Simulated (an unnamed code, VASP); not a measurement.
# As: VASP beside the unnamed code, part 2 of 2

Aim: how closely do two programs agree when they are given the same cell, functional and k mesh? The cell is taken from a series of runs on this material, whose earlier steps may have relaxed, scaled, displaced or heated it; both programs get it as it stands.

VASP 6.6.1 and the unnamed code.

So far: The structure; VASP: zone-centre phonons, PBEsol.

**3. The unnamed code: zone-centre phonons, PBEsol**

Level of this step: the unnamed code beside VASP: Kohn-Sham DFT, plane waves, PBEsol (unnamed code).

The unnamed code runs on its default PAW (the set named soft_2) files.

The same cell, functional, mesh and smearing now go to the unnamed code, which takes its cutoff from its data sets.

input.yaml reads:

```yaml
crystal:
  lattice:
    - [0.0, 2.748102361, 5.4978758727]
    - [2.6965388546, 0.0, 5.4978758727]
    - [2.6965388546, 2.748102361, 0.0]
  atoms:
    - { symbol: As, position: [0.9062175873, 0.35860052, 0.64139948] }
    - { symbol: As, position: [0.35860052, 0.9062175873, 0.0937824127] }
    - { symbol: As, position: [0.0937824127, 0.64139948, 0.35860052] }
    - { symbol: As, position: [0.64139948, 0.0937824127, 0.9062175873] }
kpoints:
  mp_grid: { grid: [10, 10, 10] }
hamiltonian:
  xc: pbesol
scf:
  occupations: { method: methfessel_paxton, width: 0.15 }
output:
  eigenvalues: true
phonons:
  method: dfpt
```

Command:

```
> dft run input.yaml --threads 4 --pin off --max-ram 7168MiB --backend cpu --events-out ev --progress --plain --runs-dir out
```

Numbers of over 12 decimals in the logs are rounded to 6 here.

The program printed:

```text
zone centre: on kpoints.mp_grid the ground state, and the responses unless they are solved on pairs of k-points, stand on 282 of the mesh's 1000 k-points, reduced under 2 symmetry operations, with k and −k counted as one. Each operation leaves every solved displacement unchanged or reverses it
Engine: dft, aarch64-unknown-linux-gnu
Pseudopotentials: kind: paw
Pseudopotential: As, paw, valence charge 15, recommended cutoff 420 eV (normal), As.paw
Functional definition: PBEsol
  exchange = pbesol_x
  correlation = pbesol_c
Crystal: 4 atoms, lattice volume = 81.483 Å³
Basis set: ecut = 420 eV, 1615 PW (Γ), exchange–correlation on 90×90×90 points (8 copies of the dense FFT grid, shifted against one another)
Bands: 36, of which v1, the nominal top of the filled ones, is band 30 counted from 1 (29 counted from 0)
Symmetry: 8 space group operations
k-points: 282 of 1000 (irreducible under 2 space group operations, time reversal used)
Non-local potential: As, projectors of the file, l = 0: 2, l = 1: 2, l = 2: 3, l = 3: 1
PAW form: soft (Blöchl's): semilocal exchange-correlation on the pseudo side does not see the compensation charge
PAW frozen core: As, regenerated for the run's functional, and the local potential with it (the file was generated under x = pbe(κ = 0.804, μ = 0.219515), c = pbe(β = 0.066725))
PAW one-centre angular grid: As, 590 points (default); XC on 64 Gauss nodes
Initial density: superposition of atomic densities (neutral atoms: chi_scale 0, normalization atom), corrected by the library's trained network
Initial wavefunctions: pseudopotential atomic-orbital guess
Functional: x = pbesol(κ = 0.804, μ = 0.123457), c = pbesol(β = 0.046)
SCF iter   1: F=—  HF=-19251.828095 eV  |F-HF|=—  |Δ(HF+E_count)|=         —  Δρ=2.14e-3  dr2=4.93e-3  ethr=1.77e-3  ⟨swp⟩=5.4  Hψ=37578  notcnv=0
preconditioner: auto → Kerker (q_TF=auto, 2.593 Å⁻¹)  [metal: Δε(μ)=0.009 eV  Ē_g=9.465 eV  σ=0.150 eV  W_gap=0.05  n_scr=28 (ndim 8)  ℏωp=18.4 eV  f_vac=0.008  D(μ)=1.08/eV (n_scr^D=2)]
SCF iter   2: F=—  HF=-19251.825896 eV  |F-HF|=—  |Δ(HF+E_count)|=   2.20e-3  S|Δr|=    0.00e0  Δρ=1.32e-3  dr2=2.30e-3  ethr=8.22e-6  ⟨swp⟩=2.3  Hψ=20974  notcnv=0
SCF iter   3: F=—  HF=-19251.825636 eV  |F-HF|=—  |Δ(HF+E_count)|=   2.60e-4  S|Δr|=    0.00e0  Δρ=5.15e-4  dr2=5.30e-4  ethr=3.83e-6  ⟨swp⟩=2.0  Hψ=11279  notcnv=0
SCF iter   4: F=—  HF=-19251.825537 eV  |F-HF|=—  |Δ(HF+E_count)|=   9.92e-5  S|Δr|=    0.00e0  Δρ=1.67e-4  dr2=3.98e-5  ethr=8.83e-7  ⟨swp⟩=2.0  Hψ=11621  notcnv=0
SCF iter   5: F=—  HF=-19251.825533 eV  |F-HF|=—  |Δ(HF+E_count)|=   3.68e-6  S|Δr|=    0.00e0  Δρ=3.70e-5  dr2=2.16e-6  ethr=6.63e-8  ⟨swp⟩=2.0  Hψ=11970  notcnv=0
SCF iter   6: F=—  HF=-19251.825534 eV  |F-HF|=—  |Δ(HF+E_count)|=   5.81e-7  S|Δr|=    0.00e0  Δρ=1.10e-5  dr2=1.95e-7  ethr=3.60e-9  ⟨swp⟩=2.0  Hψ=11748  notcnv=0
SCF iter   7: F=—  HF=-19251.825534 eV  |F-HF|=—  |Δ(HF+E_count)|=   5.27e-8  S|Δr|=    0.00e0  Δρ=3.99e-6  dr2=1.90e-8  ethr=3.25e-10  ⟨swp⟩=2.0  Hψ=11726  notcnv=0
SCF iter   8: F=—  HF=-19251.825534 eV  |F-HF|=—  |Δ(HF+E_count)|=   5.11e-9  S|Δr|=    0.00e0  Δρ=8.82e-7  dr2=9.72e-10  ethr=3.16e-11  ⟨swp⟩=2.9  Hψ=18745  notcnv=0
SCF iter   9: F=—  HF=-19251.825534 eV  |F-HF|=—  |Δ(HF+E_count)|=  3.64e-12  S|Δr|=    0.00e0  Δρ=2.29e-7  dr2=4.12e-11  ethr=1.62e-12  ⟨swp⟩=2.0  Hψ=18293  notcnv=0
SCF iter  10: F=-19251.825534 eV  HF=-19251.825534 eV  |F-HF|=3.64e-12  |Δ(HF+E_count)|=  2.91e-11  S|Δr|=    0.00e0  Δρ=6.95e-8  dr2=3.76e-12  ethr=1.00e-12  ⟨swp⟩=8.0  Hψ=52144  notcnv=0
SCF 1 converged in 10 iterations: F = -19251.825534 eV  dr2 = 3.76e-12
  greatest PAW one-centre occupation: 0.999 electrons in one spin orbital (limit 2), on the As atom at site 3 (counted from 0), in its partial waves of l = 2
DFPT response loops at Γ: preconditioner auto → Kerker (q_TF=auto, 2.593 Å⁻¹) (partly filled bands, converged f_vac=0.006); β = 1.00, the filter's whole step (`scf.mixing.beta` (0.50) is not read by the response loops under this deck's `scf.mixing.preconditioner`; to damp them name `kerker` or `kerker_dos`, under which they read `scf.mixing.beta`, and type it under 1.00, their step now; both keys bind the ground state too); Broyden in place of MSR1
SCF converged after 10 iterations
Stability not checked: this state was not tested for a lower state beside it, because cold or Methfessel-Paxton smearing, or corrected tetrahedra, fill the levels in a way that the test cannot read (fill_not_monotonic; see scf.lower_state_search)
Free energy (F): -19251.825534 eV
Harris-Foulkes:  -19251.825534 eV  (|F-HF|=3.64e-12)
Internal energy: -19251.825936 eV  (E = F + TS)
E sigma→0 (E₀):  -19251.825635 eV
Entropy (-TS):   0.000402 eV (0.101 meV/atom)
Fermi energy:    11.207102 eV
Step filling:    the computed levels leave a gap of 0.0078 eV = 0.1 smearing widths at the electron count; against every level under it full and every level over it empty, smearing changes F+E_penalty+E_count by +0.316 meV and its σ→0 estimate by +0.215 meV
--- Per-component energies (eV) ---
  E_band       = -894.738082
  E_kinetic    = 411.221999
  E_local      = -6424.031386  (includes V_loc(G=0)·N_el)
  E_nonlocal   = -2673.346366
  E_hartree    = 3590.894957
  E_xc         = -315.464665
  E_vxc        = -317.738497  (∫ρ·V_xc dr)
  E_paw        = -7170.030954  (= ΣΔE_a)
  E_vpaw       = 927.366245  (= ΣTr[D̂ρ^β])
  E_aug_tail   = 0.000029  (compensation charges beyond the density's cutoff)
  E_ewald      = -6674.935266
  E_core_change = 3.865715  (= ΣΔE_core)
  E_smearing   = 0.000402  (= −TS)
  E_closure    = -0.000000  (closes the sum)
  Σ components = -19251.825534   (vs F -19251.825534, Δ=0.00e0)
--- Band table (eV; the first three rows and the last of 282) ---
  k-point 0: bands = [... 26 lower, 7.5951, 8.1379, 8.1929, 13.3236, 13.7965, 13.8455, 14.7295, 14.7800, ... 2 higher]
  k-point 1: bands = [... 26 lower, 7.7219, 8.2923, 8.4645, 12.8748, 13.8318, 14.1808, 14.5149, 14.6568, ... 2 higher]
  k-point 2: bands = [... 26 lower, 8.1105, 8.6663, 9.1039, 11.8435, 13.3511, 13.4173, 14.4682, 14.7142, ... 2 higher]
  k-point 281: bands = [... 26 lower, 7.8701, 9.1354, 9.2542, 9.3708, 9.5631, 12.9681, 14.9760, 15.6867, ... 2 higher]
--- Phonons (Γ-DFPT): 3 representative perturbations + reference, on 282 of 1000 k-points (Σ response iterations 9) ---
  k mesh reduced under 2 symmetry operations, with k and −k counted as one. Each operation leaves every solved displacement unchanged or reverses it
  ASR residual: 1.279e-5 → 0.000e0 eV/Å²; symmetrization residual: 3.198e-7 eV/Å²
  ASR residual per site (eV/Å²): 1.28e-5 1.28e-5 1.28e-5 1.28e-5
  Γ frequencies (cm⁻¹): -74.68 0.00 0.00 0.00 66.77 78.74 122.40 126.69 129.34 176.40 193.84 195.39
  non-analytic LO–TO correction: not included (Born effective charges unavailable; polar crystals: no LO–TO splitting at Γ)
```

Run time: 1.8 min. Hardware: 4 threads of Arm Neoverse V1, shared host; peak memory 2.7 GiB.

**4. Differences**

Known differences besides the potentials themselves: VASP's data sets are picked here by the valence electrons of the unnamed code's; the cutoff is 420 eV in the unnamed code and 600 eV in VASP; the unnamed code makes its cores anew for this functional, VASP keeps those of its PBE data sets. Total energies have different zeros and are not compared.

Compared:

| quantity | unnamed code | VASP | difference |
| --- | --- | --- | --- |
| optical mode 1 (imaginary, printed as negative) (cm⁻¹) | -74.7 | -72.3 | -2.4 |
| optical mode 2 (cm⁻¹) | 66.8 | 67.7 | -1.32 % |
| optical mode 3 (cm⁻¹) | 78.7 | 79.8 | -1.28 % |
| optical mode 4 (cm⁻¹) | 122.4 | 122.6 | -0.18 % |
| optical mode 5 (cm⁻¹) | 126.7 | 127.9 | -0.95 % |
| optical mode 6 (cm⁻¹) | 129.3 | 129.4 | -0.04 % |
| optical mode 7 (cm⁻¹) | 176.4 | 176.2 | +0.11 % |
| optical mode 8 (cm⁻¹) | 193.8 | 193.6 | +0.11 % |
| optical mode 9 (cm⁻¹) | 195.4 | 195.4 | +0.00 % |

Modes are paired by rising frequency, not by their patterns, so a pair may set unlike modes beside each other; they are those without the splitting of longitudinal modes.

**5. Results**

```json
{"r.m.s. difference of the optical zone-centre modes, each program's sorted by frequency (zone-centre phonons, PBEsol)": "1.0 cm⁻¹", "difference in optical mode 2 (zone-centre phonons, PBEsol)": "-1.3 %"}
```

In words: The r.m.s. difference of the optical zone-centre modes, each program's sorted by frequency is 1.0 cm⁻¹ (zone-centre phonons, PBEsol). Among the rows given in per cent, the largest difference of the zone-centre phonons, PBEsol pair is in optical mode 2, -1.3 %. How closely two codes agree says nothing of how well the functional describes the real material.

[Lines on the potential files, build, host, timing and source positions are cut from VASP's logs without a mark.]

[Logs are printed without paths, hosts, clocks, repeated set-up lines and the standing remarks that a program may print on its own settings, such as how far it seeks lower states.]

[Hosts, paths, dates, database ids (printed as entryN), source tags and the programs' standing remarks are cut or masked in the printed files.]

[VASP runs that did not converge can be left out without a line of their own.]
